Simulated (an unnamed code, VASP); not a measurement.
# Cross-check of InSe between VASP and the unnamed code, part 2 of 2

One calculation is typed for both programs; each brings its own data sets. How far apart do they land? The structure shown is the end of the unnamed-code relaxation below.

VASP 6.6.1 and the unnamed code.

So far: Set-up; the unnamed code: relaxation, PBE with D3(BJ).

### 3. VASP: single point, PBE with D3(BJ), pair 1

Level of this step: PBE with D3(BJ); plane waves and PAW (In_d, Se) (VASP).

The same cell, functional, mesh and smearing now go to VASP, with its own data sets.

Lines of VASP's logs that name or quote its potential files are left out.

INCAR

```
SYSTEM = InSe
PREC = Accurate
ENCUT = 500
EDIFF = 1E-06
NELM = 120
ISMEAR = -1
SIGMA = 0.02
LREAL = .FALSE.
ALGO = Normal
GGA = PE
IVDW = 12
NBANDS = 70
LORBIT = 11
LWAVE = .FALSE.
LCHARG = .FALSE.
ISIF = 2
LASPH = .TRUE.
GGA_COMPAT = .FALSE.
EFERMI = MIDGAP
KPAR = 2
```

POSCAR

```
InSe
1.0
    4.0368120000      0.0000000000      0.0000000000
   -2.0184060000      3.4959817423      0.0000000000
    0.0000000000      0.0000000000     24.9034150000
In Se
6 6
Direct
    0.0000000000      0.0000000000      0.9999656333
    0.0000000000      0.0000000000      0.8878102333
    0.6666666667      0.3333333333      0.3332989667
    0.6666666667      0.3333333333      0.2211435667
    0.3333333333      0.6666666667      0.6666323000
    0.3333333333      0.6666666667      0.5544769000
    0.0000000000      0.0000000000      0.3848649000
    0.0000000000      0.0000000000      0.1696592667
    0.6666666667      0.3333333333      0.7181982333
    0.6666666667      0.3333333333      0.5029926000
    0.3333333333      0.6666666667      0.0515315667
    0.3333333333      0.6666666667      0.8363259333
```

KPOINTS

```
Automatic mesh
0
Gamma
8 8 2
0 0 0
```

Potentials, in the order of the species: In_d and Se (PBE family, release 64).

Launch:

```
$ mpirun -np 2 vasp_std
```

Numbers of over 12 decimals in the logs are rounded to 6 here.

Output:

```text
[banner, memory and clock lines left out]
running    2 mpi-ranks, on    1 nodes
 distrk:  each k-point on    1 cores,    2 groups
 distr:  one band on    1 cores,    1 groups

 POSCAR found type information on POSCAR InSe
 POSCAR found :  2 types and      12 ions
 LDA part: xc-table for (Slater+PW92), standard interpolation
 POSCAR, INCAR and KPOINTS ok, starting setup
 FFT: planning ... GRIDC
 FFT: planning ... GRID_SOFT
 FFT: planning ... GRID
 WAVECAR not read
 entering main loop
       N       E                     dE             d eps       ncg     rms          rms(c)
DAV:   1     0.122895699982E+04    0.12290E+04   -0.48386E+04  2800   0.176E+03
DAV:   2     0.171793083195E+03   -0.10572E+04   -0.10260E+04  2800   0.480E+02
DAV:   3    -0.261738894189E+02   -0.19797E+03   -0.18899E+03  3272   0.210E+02
DAV:   4    -0.430345747484E+02   -0.16861E+02   -0.16618E+02  3392   0.585E+01
DAV:   5    -0.437757054137E+02   -0.74113E+00   -0.73885E+00  3754   0.122E+01    0.124E+01
DAV:   6    -0.424885958704E+02    0.12871E+01   -0.20978E+00  3778   0.166E+01    0.693E+00
DAV:   7    -0.424753140924E+02    0.13282E-01   -0.16714E+00  4152   0.571E+00    0.192E+00
DAV:   8    -0.424595987407E+02    0.15715E-01   -0.17681E-01  4052   0.340E+00    0.141E+00
DAV:   9    -0.424642657206E+02   -0.46670E-02   -0.36336E-02  3536   0.627E-01    0.464E-01
DAV:  10    -0.424643706424E+02   -0.10492E-03   -0.33719E-03  3904   0.513E-01    0.163E-01
DAV:  11    -0.424648636688E+02   -0.49303E-03   -0.15542E-03  3448   0.172E-01    0.363E-02
DAV:  12    -0.424649071300E+02   -0.43461E-04   -0.10324E-04  4632   0.584E-02    0.298E-02
DAV:  13    -0.424649253136E+02   -0.18184E-04   -0.28966E-05  3024   0.191E-02    0.120E-02
DAV:  14    -0.424649268669E+02   -0.15533E-05   -0.92449E-07  2196   0.909E-03    0.259E-03
DAV:  15    -0.424649274846E+02   -0.61775E-06   -0.12406E-06  2288   0.776E-03
   1 F= -.46062180E+02 E0= -.46062177E+02  d E =-.418807E-05
```

Parts of OUTCAR (step 3):

```text
ion  position               nearest neighbor table
   1  0.000  0.000  1.000-  11 2.66  11 2.66  11 2.66   2 2.79
   2  0.000  0.000  0.888-  12 2.66  12 2.66  12 2.66   1 2.79
   3  0.667  0.333  0.333-   7 2.66   7 2.66   7 2.66   4 2.79
   4  0.667  0.333  0.221-   8 2.66   8 2.66   8 2.66   3 2.79
   5  0.333  0.667  0.667-   9 2.66   9 2.66   9 2.66   6 2.79
   6  0.333  0.667  0.554-  10 2.66  10 2.66  10 2.66   5 2.79
   7  0.000  0.000  0.385-   3 2.66   3 2.66   3 2.66
   8  0.000  0.000  0.170-   4 2.66   4 2.66   4 2.66
   9  0.667  0.333  0.718-   5 2.66   5 2.66   5 2.66
  10  0.667  0.333  0.503-   6 2.66   6 2.66   6 2.66
  11  0.333  0.667  0.052-   1 2.66   1 2.66   1 2.66
  12  0.333  0.667  0.836-   2 2.66   2 2.66   2 2.66

  LATTYP: Found a hexagonal cell.
 ALAT       =     4.0368120000
 C/A-ratio  =     6.1690797094

 Subroutine GETGRP returns: Found  6 space group operations
 (whereof  6 operations were pure point group operations)

The static configuration has the point symmetry C_3v.

 Found     20 irreducible k-points:

   k-points           NKPTS =     20   k-points in BZ     NKDIM =     20   number of bands    NBANDS=     70

   dimension x,y,z NGX =    30 NGY =   30 NGZ =  192
   dimension x,y,z NGXF=    60 NGYF=   60 NGZF=  384

   ENCUT  =  500.0 eV  36.75 Ry    6.06 a.u.   7.36  7.36 45.40*2*pi/ulx,y,z

   NELECT =     114.0000    total number of electrons

 k-points in reciprocal lattice and weights: Automatic mesh
   0.00000000  0.00000000  0.00000000       0.008
   0.12500000  0.00000000  0.00000000       0.047
   0.25000000  0.00000000  0.00000000       0.047
   0.37500000  0.00000000  0.00000000       0.047
   0.50000000  0.00000000  0.00000000       0.023
   0.12500000  0.12500000  0.00000000       0.047
   0.25000000  0.12500000  0.00000000       0.094
   0.37500000  0.12500000  0.00000000       0.094
   0.25000000  0.25000000  0.00000000       0.047
[...]
0.25000000  0.25000000  0.50000000       0.047
   0.37500000  0.25000000  0.50000000       0.047

 average (electrostatic) potential at core
       1 -97.1768       2 -97.1774       3 -97.1768       4 -97.1774       5 -97.1768
       6 -97.1774       7 -54.0761       8 -54.0793       9 -54.0761      10 -54.0793
      11 -54.0761      12 -54.0793

 E-fermi :   4.2864

 k-point     1 :       0.0000    0.0000    0.0000
  band No.  band energies     occupation
    ...
     53       2.9555      2.00000
     54       2.9555      2.00000
     55       2.9555      2.00000
     56       3.5349      2.00000
     57       3.5349      2.00000
     58       4.9972      0.00000
     59       4.9972      0.00000
     60       5.8211      0.00000
     61       6.1443      0.00000
     62       6.2180      0.00000
    ...

 k-point     2 :       0.1250    0.0000    0.0000
  band No.  band energies     occupation
    ...
     53       2.7868      2.00000
     54       2.8316      2.00000
     55       2.9645      2.00000
     56       3.7558      2.00000
     57       3.7839      2.00000
     58       5.5051      0.00000
     59       5.5961      0.00000
     60       6.0846      0.00000
     61       6.8006      0.00000
     62       6.8014      0.00000
    ...

 k-point     3 :       0.2500    0.0000    0.0000
  band No.  band energies     occupation
    ...
     53       2.4318      2.00000
     54       2.5171      2.00000
     55       3.0629      2.00000
     56       3.3599      2.00000
     57       3.5023      2.00000
     58       5.8374      0.00000
     59       6.0460      0.00000
     60       6.0756      0.00000
     61       6.1039      0.00000
     62       6.4391      0.00000
    ...

 Edisp (eV)   -3.59725

  Total       0.11525     0.11525     0.10659     0.00000    -0.00000     0.00000
  in kB       0.52538     0.52538     0.48591     0.00000    -0.00000     0.00000
  external pressure =        0.51 kB  Pullay stress =        0.00 kB

  energy-cutoff  :      500.00
  volume of cell :      351.45
      direct lattice vectors                 reciprocal lattice vectors
     4.036812000  0.000000000  0.000000000     0.247720231  0.143021342  0.000000000
    -2.018406000  3.495981742  0.000000000     0.000000000  0.286042684  0.000000000
     0.000000000  0.000000000 24.903415000     0.000000000  0.000000000  0.040155135

 POSITION                                       TOTAL-FORCE (eV/Angst)
 -----------------------------------------------------------------------------------
      0.00000      0.00000     24.90256         0.000000     -0.000000     -0.013797
      0.00000      0.00000     22.10951        -0.000000     -0.000000      0.013695
      2.01841      1.16533      8.30028        -0.000000     -0.000000     -0.013797
      2.01841      1.16533      5.50723        -0.000000      0.000000      0.013695
     -0.00000      2.33065     16.60142        -0.000000     -0.000000     -0.013797
     -0.00000      2.33065     13.80837        -0.000000      0.000000      0.013695
      0.00000      0.00000      9.58445         0.000000     -0.000000      0.014687
      0.00000      0.00000      4.22510         0.000000      0.000000     -0.014586
      2.01841      1.16533     17.88559        -0.000000     -0.000000      0.014687
      2.01841      1.16533     12.52623         0.000000      0.000000     -0.014586
     -0.00000      2.33065      1.28331         0.000000     -0.000000      0.014687
     -0.00000      2.33065     20.82737         0.000000      0.000000     -0.014586
 -----------------------------------------------------------------------------------
    total drift:                                0.000000      0.000000      0.000148

  FREE ENERGIE OF THE ION-ELECTRON SYSTEM (eV)
  ---------------------------------------------------
  free  energy   TOTEN  =       -46.0621795040 eV

  energy  without entropy=      -46.0621753159  energy(sigma->0) =      -46.06217741

 total charge
# of ion       s       p       d       tot
------------------------------------------
    1        0.860   0.655   9.882  11.398
    2        0.860   0.657   9.882  11.399
    3        0.860   0.655   9.882  11.398
    4        0.860   0.657   9.882  11.399
    5        0.860   0.655   9.882  11.398
    6        0.860   0.657   9.882  11.399
    7        1.475   2.329   0.022   3.826
    8        1.474   2.330   0.023   3.827
    9        1.475   2.329   0.022   3.826
   10        1.474   2.330   0.023   3.827
   11        1.475   2.329   0.022   3.826
   12        1.474   2.330   0.023   3.827
--------------------------------------------------
tot         14.008  17.915  59.428  91.351

[... 3 further parts left out ...]
```

The gap is read on the k-mesh alone, so it is an upper bound where the band edges lie off the mesh.

### 4. Side by side

Known differences besides the potentials themselves: the data sets hold 174 valence electrons in the unnamed code (on its PAW soft_1 files) and 114 in VASP; the cutoff is 600 eV in the unnamed code and 500 eV in VASP; the unnamed code's pressure holds a Pulay correction, VASP's none. Total energies have different zeros and are not compared.

Compared:

```tsv
quantity	unnamed code	VASP	difference
pressure (GPa)	0.00	0.05	-0.05
gap on the k mesh (eV)	0.297	0.284	+0.012
```

The largest component of a force difference here is 16 meV/Å. A gap on the mesh is an upper bound, since the band edges may lie between its points.

### 5. The unnamed code: relaxation, PBE with D3(BJ)

This run makes the geometry at which the two programs are then compared. The cell compared in this pair holds 347.10 Å³, against 351.45 Å³ for the pair before.

The structure compared here is the end of the unnamed-code relaxation.

input.yaml

```yaml
crystal:
  lattice:
    - [4.05699606, 0.0, 0.0]
    - [-2.02849803, 3.513461651, 0.0]
    - [0.0, 0.0, 24.4053467]
  atoms:
    - { symbol: In, position: [0.0, 0.0, 0.9999656] }
    - { symbol: In, position: [0.0, 0.0, 0.8878102] }
    - { symbol: In, position: [0.6666667, 0.3333333, 0.333299] }
    - { symbol: In, position: [0.6666667, 0.3333333, 0.2211436] }
    - { symbol: In, position: [0.3333333, 0.6666667, 0.6666323] }
    - { symbol: In, position: [0.3333333, 0.6666667, 0.5544769] }
    - { symbol: Se, position: [0.0, 0.0, 0.3848649] }
    - { symbol: Se, position: [0.0, 0.0, 0.1696593] }
    - { symbol: Se, position: [0.6666667, 0.3333333, 0.7181982] }
    - { symbol: Se, position: [0.6666667, 0.3333333, 0.5029926] }
    - { symbol: Se, position: [0.3333333, 0.6666667, 0.0515315] }
    - { symbol: Se, position: [0.3333333, 0.6666667, 0.8363259] }
kpoints:
  mp_grid: { grid: [8, 8, 2] }
scf:
  occupations: { method: fermi_dirac, width: 0.02 }
hamiltonian:
  xc: pbe
  pseudopotentials: { kind: paw, paw: { folder: soft_1 } }
  dispersion: d3bj
basis:
  ecutwfc: 600
output:
  forces: true
  stress: true
  write_density: true
  write_potential: true
  elf: true
  volumetric_format: npy
relax:
  f_tol: 0.005
  max_steps: 70
  cell: { stress_tol: 0.02, p_target: 0, fix: [c, alpha, beta, gamma] }
```

Launch:

```
$ dft run input.yaml --threads 4 --pin off --max-ram 10240MiB --backend cpu --events-out ev --progress --plain --runs-dir out
```

Output:

```text
[...]
Crystal: 12 atoms, lattice volume = 347.876 Å³
Basis set: ecut = 600 eV, 11587 PW (Γ), exchange–correlation on 72×72×400 points (8 copies of the dense FFT grid, shifted against one another)
Bands: 105, of which v1, the nominal top of the filled ones, is band 87 counted from 1 (86 counted from 0)
Symmetry: 6 space group operations
[...]
- { symbol: In, position: [0.333333, 0.666667, 0.553520] }
    - { symbol: Se, position: [-8.13719443200165e-11, 8.137194344940104e-11, 0.386168] }
    - { symbol: Se, position: [8.427749109524863e-11, -8.427749022957501e-11, 0.168363] }
    - { symbol: Se, position: [0.666667, 0.333333, 0.719502] }
    - { symbol: Se, position: [0.666667, 0.333333, 0.501696] }
    - { symbol: Se, position: [0.333333, 0.666667, 0.052835] }
    - { symbol: Se, position: [0.333333, 0.666667, 0.835030] }
[key lines of the parts left out:]
SCF converged after 5 iterations
Free energy (F): -66411.711286 eV
Fermi energy:    7.502069 eV
P = ⅓ Tr σ = 0.2189 GPa (2.189 kbar)
```

Together with a second run for the bands (not shown), it took 4.4 min on 4 threads of Intel Xeon at 2.60GHz (Ice Lake), shared host.

### 6. VASP: single point, PBE with D3(BJ), pair 2

The same cell, functional, mesh and smearing now go to VASP, with its own data sets.

INCAR is that of step 3.

POSCAR

```
InSe
1.0
    4.0524447730      0.0000000000      0.0000000000
   -2.0262223865      3.5095201208      0.0000000000
    0.0000000000      0.0000000000     24.4053467000
In Se
6 6
Direct
    0.9999999999      0.0000000001      0.0009156248
    0.0000000001      0.9999999999      0.8868528424
    0.6666666666      0.3333333334      0.3342489581
    0.6666666668      0.3333333332      0.2201861757
    0.3333333332      0.6666666668      0.6675822914
    0.3333333334      0.6666666666      0.5535195091
    0.9999999999      0.0000000001      0.3861684410
    0.0000000001      0.9999999999      0.1683630919
    0.6666666666      0.3333333334      0.7195017743
    0.6666666668      0.3333333332      0.5016964252
    0.3333333333      0.6666666667      0.0528351076
    0.3333333334      0.6666666666      0.8350297585
```

KPOINTS is that of step 3.

Launch:

```
$ mpirun -np 2 vasp_std
```

Output:

```text
[... set-up lines as in an earlier step ...]
 entering main loop
       N       E                     dE             d eps       ncg     rms          rms(c)
DAV:   1     0.123458275061E+04    0.12346E+04   -0.48337E+04  2808   0.177E+03
DAV:   2     0.174235864774E+03   -0.10603E+04   -0.10291E+04  2824   0.484E+02
DAV:   3    -0.261879870041E+02   -0.20042E+03   -0.19113E+03  3254   0.211E+02
DAV:   4    -0.429678270831E+02   -0.16780E+02   -0.16534E+02  3392   0.593E+01
[...]
DAV:  13    -0.423937555757E+02   -0.19138E-04   -0.24663E-05  2856   0.189E-02    0.101E-02
DAV:  14    -0.423937579424E+02   -0.23667E-05   -0.19714E-06  2548   0.106E-02    0.330E-03
DAV:  15    -0.423937585464E+02   -0.60393E-06   -0.80345E-07  1992   0.792E-03
   1 F= -.46046729E+02 E0= -.46046700E+02  d E =-.574889E-04
```

Hardware: 2 MPI ranks of Intel Xeon 6975P-C (Granite Rapids), shared host.

Parts of OUTCAR (step 6):

```text
 Edisp (eV)   -3.65297

  Total       0.10276     0.10276     1.54401     0.00000     0.00000     0.00000
  in kB       0.47431     0.47431     7.12706     0.00000     0.00000     0.00000
  external pressure =        2.69 kB  Pullay stress =        0.00 kB

 POSITION                                       TOTAL-FORCE (eV/Angst)
 -----------------------------------------------------------------------------------
      4.05244      0.00000      0.02235         0.000000      0.000000     -0.019490
     -2.02622      3.50952     21.64395        -0.000000      0.000000      0.019857
      2.02622      1.16984      8.15746         0.000000      0.000000     -0.019490
      2.02622      1.16984      5.37372        -0.000000      0.000000      0.019857
     -0.00000      2.33968     16.29258        -0.000000      0.000000     -0.019490
      0.00000      2.33968     13.50884        -0.000000      0.000000      0.019857
      4.05244      0.00000      9.42457         0.000000      0.000000      0.016834
     -2.02622      3.50952      4.10896         0.000000     -0.000000     -0.017201
      2.02622      1.16984     17.55969         0.000000     -0.000000      0.016834
      2.02622      1.16984     12.24408         0.000000     -0.000000     -0.017201
     -0.00000      2.33968      1.28946         0.000000     -0.000000      0.016834
      0.00000      2.33968     20.37919         0.000000     -0.000000     -0.017201
 -----------------------------------------------------------------------------------
    total drift:                               -0.000001     -0.000001      0.000169

  FREE ENERGIE OF THE ION-ELECTRON SYSTEM (eV)
  ---------------------------------------------------
  free  energy   TOTEN  =       -46.0467287871 eV

  energy  without entropy=      -46.0466712983  energy(sigma->0) =      -46.04670004

[... 1 part as in an earlier step ...]

[... 2 further parts left out ...]
[key lines of the parts left out:]
E-fermi :   4.4266
```

The run ends at a pressure of 0.27 GPa, with forces up to 0.020 eV/Å.

### 7. Comparison

What differs besides the data sets and the points named for the pairs above, as far as they apply: the data sets hold 174 valence electrons in the unnamed code (on its PAW soft_1 files) and 114 in VASP. Total energies have different zeros and are not compared.

The two programs side by side:

```tsv
quantity	unnamed code	VASP	difference
pressure (GPa)	0.22	0.27	-0.05
gap on the k mesh (eV)	0.170	0.160	+0.011
```

The largest component of a force difference here is 16 meV/Å. A gap on the mesh is an upper bound, since the band edges may lie between its points.

### 8. Summary of results

```json
{"difference in gap on the k mesh (single point, PBE with D3(BJ), pair 1)": "0.012 eV", "r.m.s. force difference (single point, PBE with D3(BJ), pair 1)": "8.8 meV/Å", "difference in gap on the k mesh (single point, PBE with D3(BJ), pair 2)": "0.011 eV", "r.m.s. force difference (single point, PBE with D3(BJ), pair 2)": "8.9 meV/Å"}
```

The r.m.s. force difference is 8.9 meV/Å (single point, PBE with D3(BJ), pair 2), within the 12 meV/Å picked in this series as the mark of a large difference. The data sets hold unlike numbers of valence electrons (174 in the unnamed code and 114 in VASP), so part of the differences may come from the potentials. 1 further pair of this series is not shown here. How closely two codes agree says nothing of how well the functional describes the real material.

[Lines on the potential files, build, host, timing and source positions are cut from VASP's logs without a mark.]

[Logs are printed without paths, hosts, clocks, repeated set-up lines and the standing remarks that a program may print on its own settings, such as how far it seeks lower states.]

[Hosts, paths, dates, database ids (printed as entryN), source tags and the programs' standing remarks are cut or masked in the printed files.]

[VASP runs that did not converge can be left out without a line of their own.]
